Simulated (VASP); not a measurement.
# Li2Ca (Fd-3m) in VASP: a series of runs

Runs on Li2Ca. Level: PBEsol+D4. Tasks: single point.

Everything below comes from runs of VASP 6.6.1. Logs are shortened: lines on timing, memory, paths and dates and some standing lists are left out, and cuts for length are marked.

**1. The cell of the first run**

The structure is cubic, space group Fd-3m (No. 227). Conventional cell: a = 8.856 Å, b = 8.856 Å, c = 8.856 Å, α = 90.00°, β = 90.00°, γ = 90.00°. Li (site symmetry -3m) has 6 Li at 3.13 Å and 6 Ca at 3.67 Å within 4.1 Å. Within 4.8 Å of Ca (site symmetry -43m) lie 12 Li at 3.67 Å and 4 Ca at 3.83 Å.

**2. Single point, PBEsol+D4**

INCAR

```
  PREC = Accurate
  ENCUT = 520
  EDIFF = 1E-7
  ISMEAR = -1
  SIGMA = 0.1
  LREAL = F
  LASPH = T
  NELM = 80
  ALGO = Normal
  ISIF = 2
  LWAVE = F
  LCHARG = T
  GGA = PS
  IVDW = 13
  LELF = T
  LVHAR = T
  NBANDS = 25
```

KPOINTS

```
Automatic mesh
0
Gamma
  2 2 2
```

POSCAR

```
Li2Ca
1.0
    0.0000000000      4.4280000000      4.4280000000
    4.4280000000      0.0000000000      4.4280000000
    4.4280000000      4.4280000000      0.0000000000
Li Ca
4 2
Direct
    0.6250000000      0.6250000000      0.6250000000
    0.1250000000      0.6250000000      0.6250000000
    0.6250000000      0.6250000000      0.1250000000
    0.6250000000      0.1250000000      0.6250000000
    0.0000000000      0.0000000000      0.0000000000
    0.2500000000      0.2500000000      0.2500000000
```

Potentials or basis: VASP PAW PBE potentials, release 64 (Li_sv, Ca_sv).

On the command line:

```sh
> cat potpaw_PBE.64/Li_sv/POTCAR potpaw_PBE.64/Ca_sv/POTCAR > POTCAR
> mpirun -np 1 vasp_std > vasp.out
```

OUTCAR:

```text
PREC = Accurate
   ENCUT = 520
   EDIFF = 1E-7
   ISMEAR = -1
   LREAL = F
   LASPH = T
   NELM = 80
   ISIF = 2
   GGA = PS
   IVDW = 13

 ion  position               nearest neighbor table
   1  0.625  0.625  0.625-
   2  0.125  0.625  0.625-
   3  0.625  0.625  0.125-
   4  0.625  0.125  0.625-
   5  0.000  0.000  0.000-
   6  0.250  0.250  0.250-

  LATTYP: Found a face centered cubic cell.
 ALAT       =     8.8560000000

  Lattice vectors:

 A1 = (   0.0000000000,   4.4280000000,   4.4280000000)
 A2 = (   4.4280000000,   0.0000000000,   4.4280000000)
 A3 = (   4.4280000000,   4.4280000000,   0.0000000000)

Analysis of symmetry for initial positions (statically):
=====================================================================
 Subroutine PRICEL returns:
 Original cell was already a primitive cell.

 Routine SETGRP: Setting up the symmetry group for a
 face centered cubic supercell.

 Subroutine GETGRP returns: Found 48 space group operations
 (whereof 24 operations were pure point group operations)
 out of a pool of 48 trial point group operations.

The static configuration has the point symmetry T_d .
 The point group associated with its full space group is O_h .

Analysis of symmetry for dynamics (positions and initial velocities):
=====================================================================
 Subroutine PRICEL returns:
 Original cell was already a primitive cell.

 Routine SETGRP: Setting up the symmetry group for a
 face centered cubic supercell.

 Subroutine GETGRP returns: Found 48 space group operations
 (whereof 24 operations were pure point group operations)
 out of a pool of 48 trial point group operations.

The dynamic configuration has the point symmetry T_d .
 The point group associated with its full space group is O_h .

 Subroutine INISYM returns: Found 48 space group operations
 (whereof 24 operations are pure point group operations),
 and found     1 'primitive' translations

----------------------------------------------------------------------------------------

                                     Primitive cell

  volume of cell :     173.6412

  direct lattice vectors                    reciprocal lattice vectors
[... 70 lines left out ...]
   LASPH  =      T    aspherical Exc in radial PAW
   ENCUT  =  520.0 eV  38.22 Ry    6.18 a.u.  11.64 11.64 11.64*2*pi/ulx,y,z
   NELM   =     80;   NELMIN=  2; NELMDL= -5     # of ELM steps
   EDIFF  = 0.1E-06   stopping-criterion for ELM
   LREAL  =      F    real-space projection
   EDIFFG = 0.1E-05   stopping-criterion for IOM
   NSW    =      0    number of steps for IOM
   IBRION =     -1    ionic relax: 0-MD 1-quasi-New 2-CG
   NFREE  =      0    steps in history (QN), initial steepest desc. (CG)
   ISIF   =      2    stress and relaxation
   ISYM   =      2    0-nonsym 1-usesym 2-fastsym
   POTIM  = 0.5000    time-step for ionic-motion
   TEBEG  =    0.0;   TEEND  =   0.0 temperature during run
   PSTRESS=    0.0 pullay stress
   NELECT =      32.0000    total number of electrons
   NUPDOWN=      -1.0000    fix difference up-down
   EMIN   =  10.00;   EMAX   =-10.00  energy-range for DOS
   EFERMI =   0.00;   METHOD = LEGACY
   ISMEAR =    -1;   SIGMA  =   0.10  broadening in eV -4-tet -1-fermi 0-gaus
   EFERMI_NEDOS =   21; number of points for ismear=-14 and -15
   IALGO  =     38    algorithm
   IMIX   =      4    mixing-type and parameters
     AMIX     =   0.40;   BMIX     =  1.00
     AMIX_MAG =   1.60;   BMIX_MAG =  1.00
  volume/ion in A,a.u.               =      28.94       195.30
  Fermi-wavevector in a.u.,A,eV,Ry     =   0.931624  1.760514 11.808806  0.867923
  Thomas-Fermi vector in A             =   2.058136
   LORBIT       =      0    0 simple, 1 ext, 2 COOP (PROOUT), +10 PAW based schemes
   GGA     = PS    functional components
   LHFCALC =     F    Hartree Fock is set to
   AEXX    =    0.0000 exact exchange contribution
   IVDW    =    13    specifies the selected vdW correction
   LEPSILON=     F    determine dielectric tensor
   LRPA    =     F    only Hartree local field effects (RPA)
 non-spin polarized calculation
  energy-cutoff  :      520.00
  volume of cell :      173.64
 maximum number of plane-waves:      4720
 NGX is ok and might be reduce to    48
   NGX = 23   NGY = 23   NGZ = 23

 number of electron      32.0000034 magnetization

 Free energy of the ion-electron system (eV)
  ---------------------------------------------------
  ext. energy  EPLUGINS =         0.00000000
  ---------------------------------------------------
  free energy    TOTEN  =       -11.72879966 eV

  energy without entropy =      -11.46135953  energy(sigma->0) =      -11.59507959

 E-fermi :   1.2798     XC(G=0):  -7.2841

 val. band max:        0.8451669754   @ k =   0.5000   0.5000   0.0000
 cond. band min:       1.3159298600   @ k =   0.5000   0.0000   0.0000
 fundamental gap:      0.4707628846
 Fermi energy:         1.2797718875

 k-point     1 :       0.0000    0.0000    0.0000
  band No.  band energies     occupation
      1     -44.8561      2.00000
      2     -44.8466      2.00000
      3     -44.8466      2.00000
      4     -44.8466      2.00000
      5     -40.7205      2.00000
      6     -40.7086      2.00000
[... 73 lines left out ...]
     24       3.9182      0.00000
     25       3.9259      0.00000

------------------------ aborting loop because EDIFF is reached ----------------------------------------

  DFT-D4 for vdW energy calculation

  Edisp (eV):   -0.12365

  FORCE on cell =-STRESS in cart. coord.  units (eV):
  Direction    XX          YY          ZZ          XY          YZ          ZX
  --------------------------------------------------------------------------------------
  -------------------------------------------------------------------------------------
  Total      -1.03722    -1.03722    -1.03722     0.00000     0.00000    -0.00000
  in kB      -9.57040    -9.57040    -9.57040     0.00000     0.00000    -0.00000
  external pressure =       -9.57 kB  Pullay stress =        0.00 kB

 VOLUME and BASIS-vectors are now :
 -----------------------------------------------------------------------------
  energy-cutoff  :      520.00
  volume of cell :      173.64
      direct lattice vectors                 reciprocal lattice vectors
     0.000000000  4.428000000  4.428000000    -0.112917796  0.112917796  0.112917796
     4.428000000  0.000000000  4.428000000     0.112917796 -0.112917796  0.112917796
     4.428000000  4.428000000  0.000000000     0.112917796  0.112917796 -0.112917796

 POSITION                                       TOTAL-FORCE (eV/Angst)
 -----------------------------------------------------------------------------------
      5.53500      5.53500      5.53500         0.000000     -0.000000     -0.000000
      5.53500      3.32100      3.32100         0.000000     -0.000000     -0.000000
      3.32100      3.32100      5.53500         0.000000     -0.000000     -0.000000
      3.32100      5.53500      3.32100         0.000000     -0.000000     -0.000000
      0.00000      0.00000      0.00000         0.000000      0.000000      0.000000
      2.21400      2.21400      2.21400        -0.000000     -0.000000     -0.000000
 -----------------------------------------------------------------------------------
    total drift:                                0.000000      0.000000      0.000000

  FREE ENERGIE OF THE ION-ELECTRON SYSTEM (eV)
  ---------------------------------------------------
  free  energy   TOTEN  =       -11.8524452826 eV

  energy  without entropy=      -11.5850051622  energy(sigma->0) =      -11.71872522
```

OSZICAR:

```text
N       E                     dE             d eps       ncg     rms          rms(c)
DAV:   1     0.250629082929E+03    0.25063E+03   -0.14072E+04   150   0.122E+03
DAV:   2     0.146097559075E+02   -0.23602E+03   -0.22751E+03   166   0.351E+02
DAV:   3    -0.794075343402E+01   -0.22551E+02   -0.22126E+02   290   0.671E+01
DAV:   4    -0.114464691368E+02   -0.35057E+01   -0.34825E+01   252   0.324E+01
DAV:   5    -0.118485839093E+02   -0.40211E+00   -0.40205E+00   268   0.787E+00    0.406E+00
DAV:   6    -0.117500592299E+02    0.98525E-01   -0.25434E-01   211   0.206E+00    0.230E+00
DAV:   7    -0.117295531449E+02    0.20506E-01   -0.63658E-02   228   0.138E+00    0.489E-01
DAV:   8    -0.117287296048E+02    0.82354E-03   -0.64268E-03   268   0.512E-01    0.775E-02
DAV:   9    -0.117287956546E+02   -0.66050E-04   -0.34860E-04   260   0.105E-01    0.489E-02
DAV:  10    -0.117288002566E+02   -0.46020E-05   -0.29752E-05   236   0.390E-02    0.635E-03
DAV:  11    -0.117288004054E+02   -0.14882E-06   -0.80735E-06   211   0.182E-02    0.466E-03
DAV:  12    -0.117287996923E+02    0.71312E-06   -0.85744E-07   220   0.637E-03    0.544E-04
DAV:  13    -0.117287996551E+02    0.37157E-07   -0.13625E-07   204   0.135E-03
   1 F= -.11852445E+02 E0= -.11718725E+02  d E =-.267440E+00
```

stdout:

```text
POSCAR found type information on POSCAR LiCa
 POSCAR found :  2 types and       6 ions
 scaLAPACK will be used
 -----------------------------------------------------------------------------
|                                                                             |
|                                                                             |
|     You enforced a specific xc type in the INCAR file but a different       |
|     I HOPE YOU KNOW WHAT YOU ARE DOING!                                     |
|                                                                             |
 -----------------------------------------------------------------------------

 LDA part: xc-table for (Slater+PW92), standard interpolation
 POSCAR, INCAR and KPOINTS ok, starting setup
 FFT: planning ... GRIDC
 FFT: planning ... GRID_SOFT
 FFT: planning ... GRID
 WAVECAR not read
 entering main loop
```

Wall time 24 s (1 thread of Intel Xeon Platinum 8259CL at 2.50GHz (Skylake/Cascade Lake), shared host); peak memory 0.3 GiB.

Results:

| Item | Value |
| --- | --- |
| Free energy | -11.8524 eV |
| Band gap on the k mesh | zero (band 16 reaches 1.36 eV, above the bottom of band 17 at 0.85 eV) |
| Dispersion energy per atom | -0.021 eV |

Levels at points of the mesh, in eV from the Fermi level:
```
           k point  band 11  band 12  band 13  band 14  band 15  band 16  band 17  band 18
(0.00, 0.00, 0.00)   -23.04   -23.04    -3.89     0.08     0.08     0.08     0.31     0.43
(0.50, 0.00, 0.00)   -23.03   -23.03    -2.76    -2.37     0.04     0.04     0.19     0.35
(0.50, 0.50, 0.00)   -23.03   -23.03    -2.15    -2.15    -0.88    -0.88    -0.43    -0.43
```

Caveat: the k points lie up to 0.61 Å⁻¹ apart; the cutoff is under 1.25 times the usual one of these potentials, so pressure, stress and relaxed cells hold a basis-set (Pulay) error; the PAW data sets were made with another functional, which shifts forces and pressure a little; pairwise dispersion overbinds metals, which lowers pressure and volume.

**3. Single point, PBEsol+D4**

INCAR

```
SYSTEM = Li2Ca
  PREC = Accurate
  ENCUT = 520
  EDIFF = 1E-6
  ISMEAR = -1
  SIGMA = 0.1
  LREAL = .FALSE.
  LASPH = .TRUE.
  NELM = 80
  ALGO = Normal
  ISIF = 2
  LWAVE = .FALSE.
  LCHARG = .TRUE.
  GGA = PS
  IVDW = 13
  LELF = .TRUE.
  LVHAR = .TRUE.
  NBANDS = 25
```

KPOINTS

```
regular mesh
0
G
  5 5 5
  0 0 0
```

POSCAR is that of step 2.

Potentials or basis: VASP PAW PBE potentials, release 64 (Li_sv, Ca_sv).

On the command line:

```sh
> cat potpaw_PBE.64/Li_sv/POTCAR potpaw_PBE.64/Ca_sv/POTCAR > POTCAR
> mpirun -np 1 vasp_std > vasp.out
```

Run time: 40 s. Hardware: 1 thread of Intel Xeon Platinum 8259CL at 2.50GHz (Skylake/Cascade Lake), shared host; peak memory 0.31 GiB.

Results (log left out):

```yaml
Free_energy: -12.3870 eV
Band_gap_on_the_k_mesh: zero (band 16 reaches 1.34 eV, above the bottom of band 17 at 0.87 eV)
Dispersion_energy_per_atom: -0.021 eV
```

Levels at points of the mesh, in eV from the Fermi level:
| k point | band 13 | band 14 | band 15 | band 16 | band 17 | band 18 | band 19 | band 20 |
| --- | --- | --- | --- | --- | --- | --- | --- | --- |
| (0.00, 0.00, 0.00) | -3.73 | 0.24 | 0.24 | 0.24 | 0.52 | 0.56 | 0.56 | 0.89 |

Caveat: the cutoff is under 1.25 times the usual one of these potentials, so pressure, stress and relaxed cells hold a basis-set (Pulay) error; the PAW data sets were made with another functional, which shifts forces and pressure a little; pairwise dispersion overbinds metals, which lowers pressure and volume.
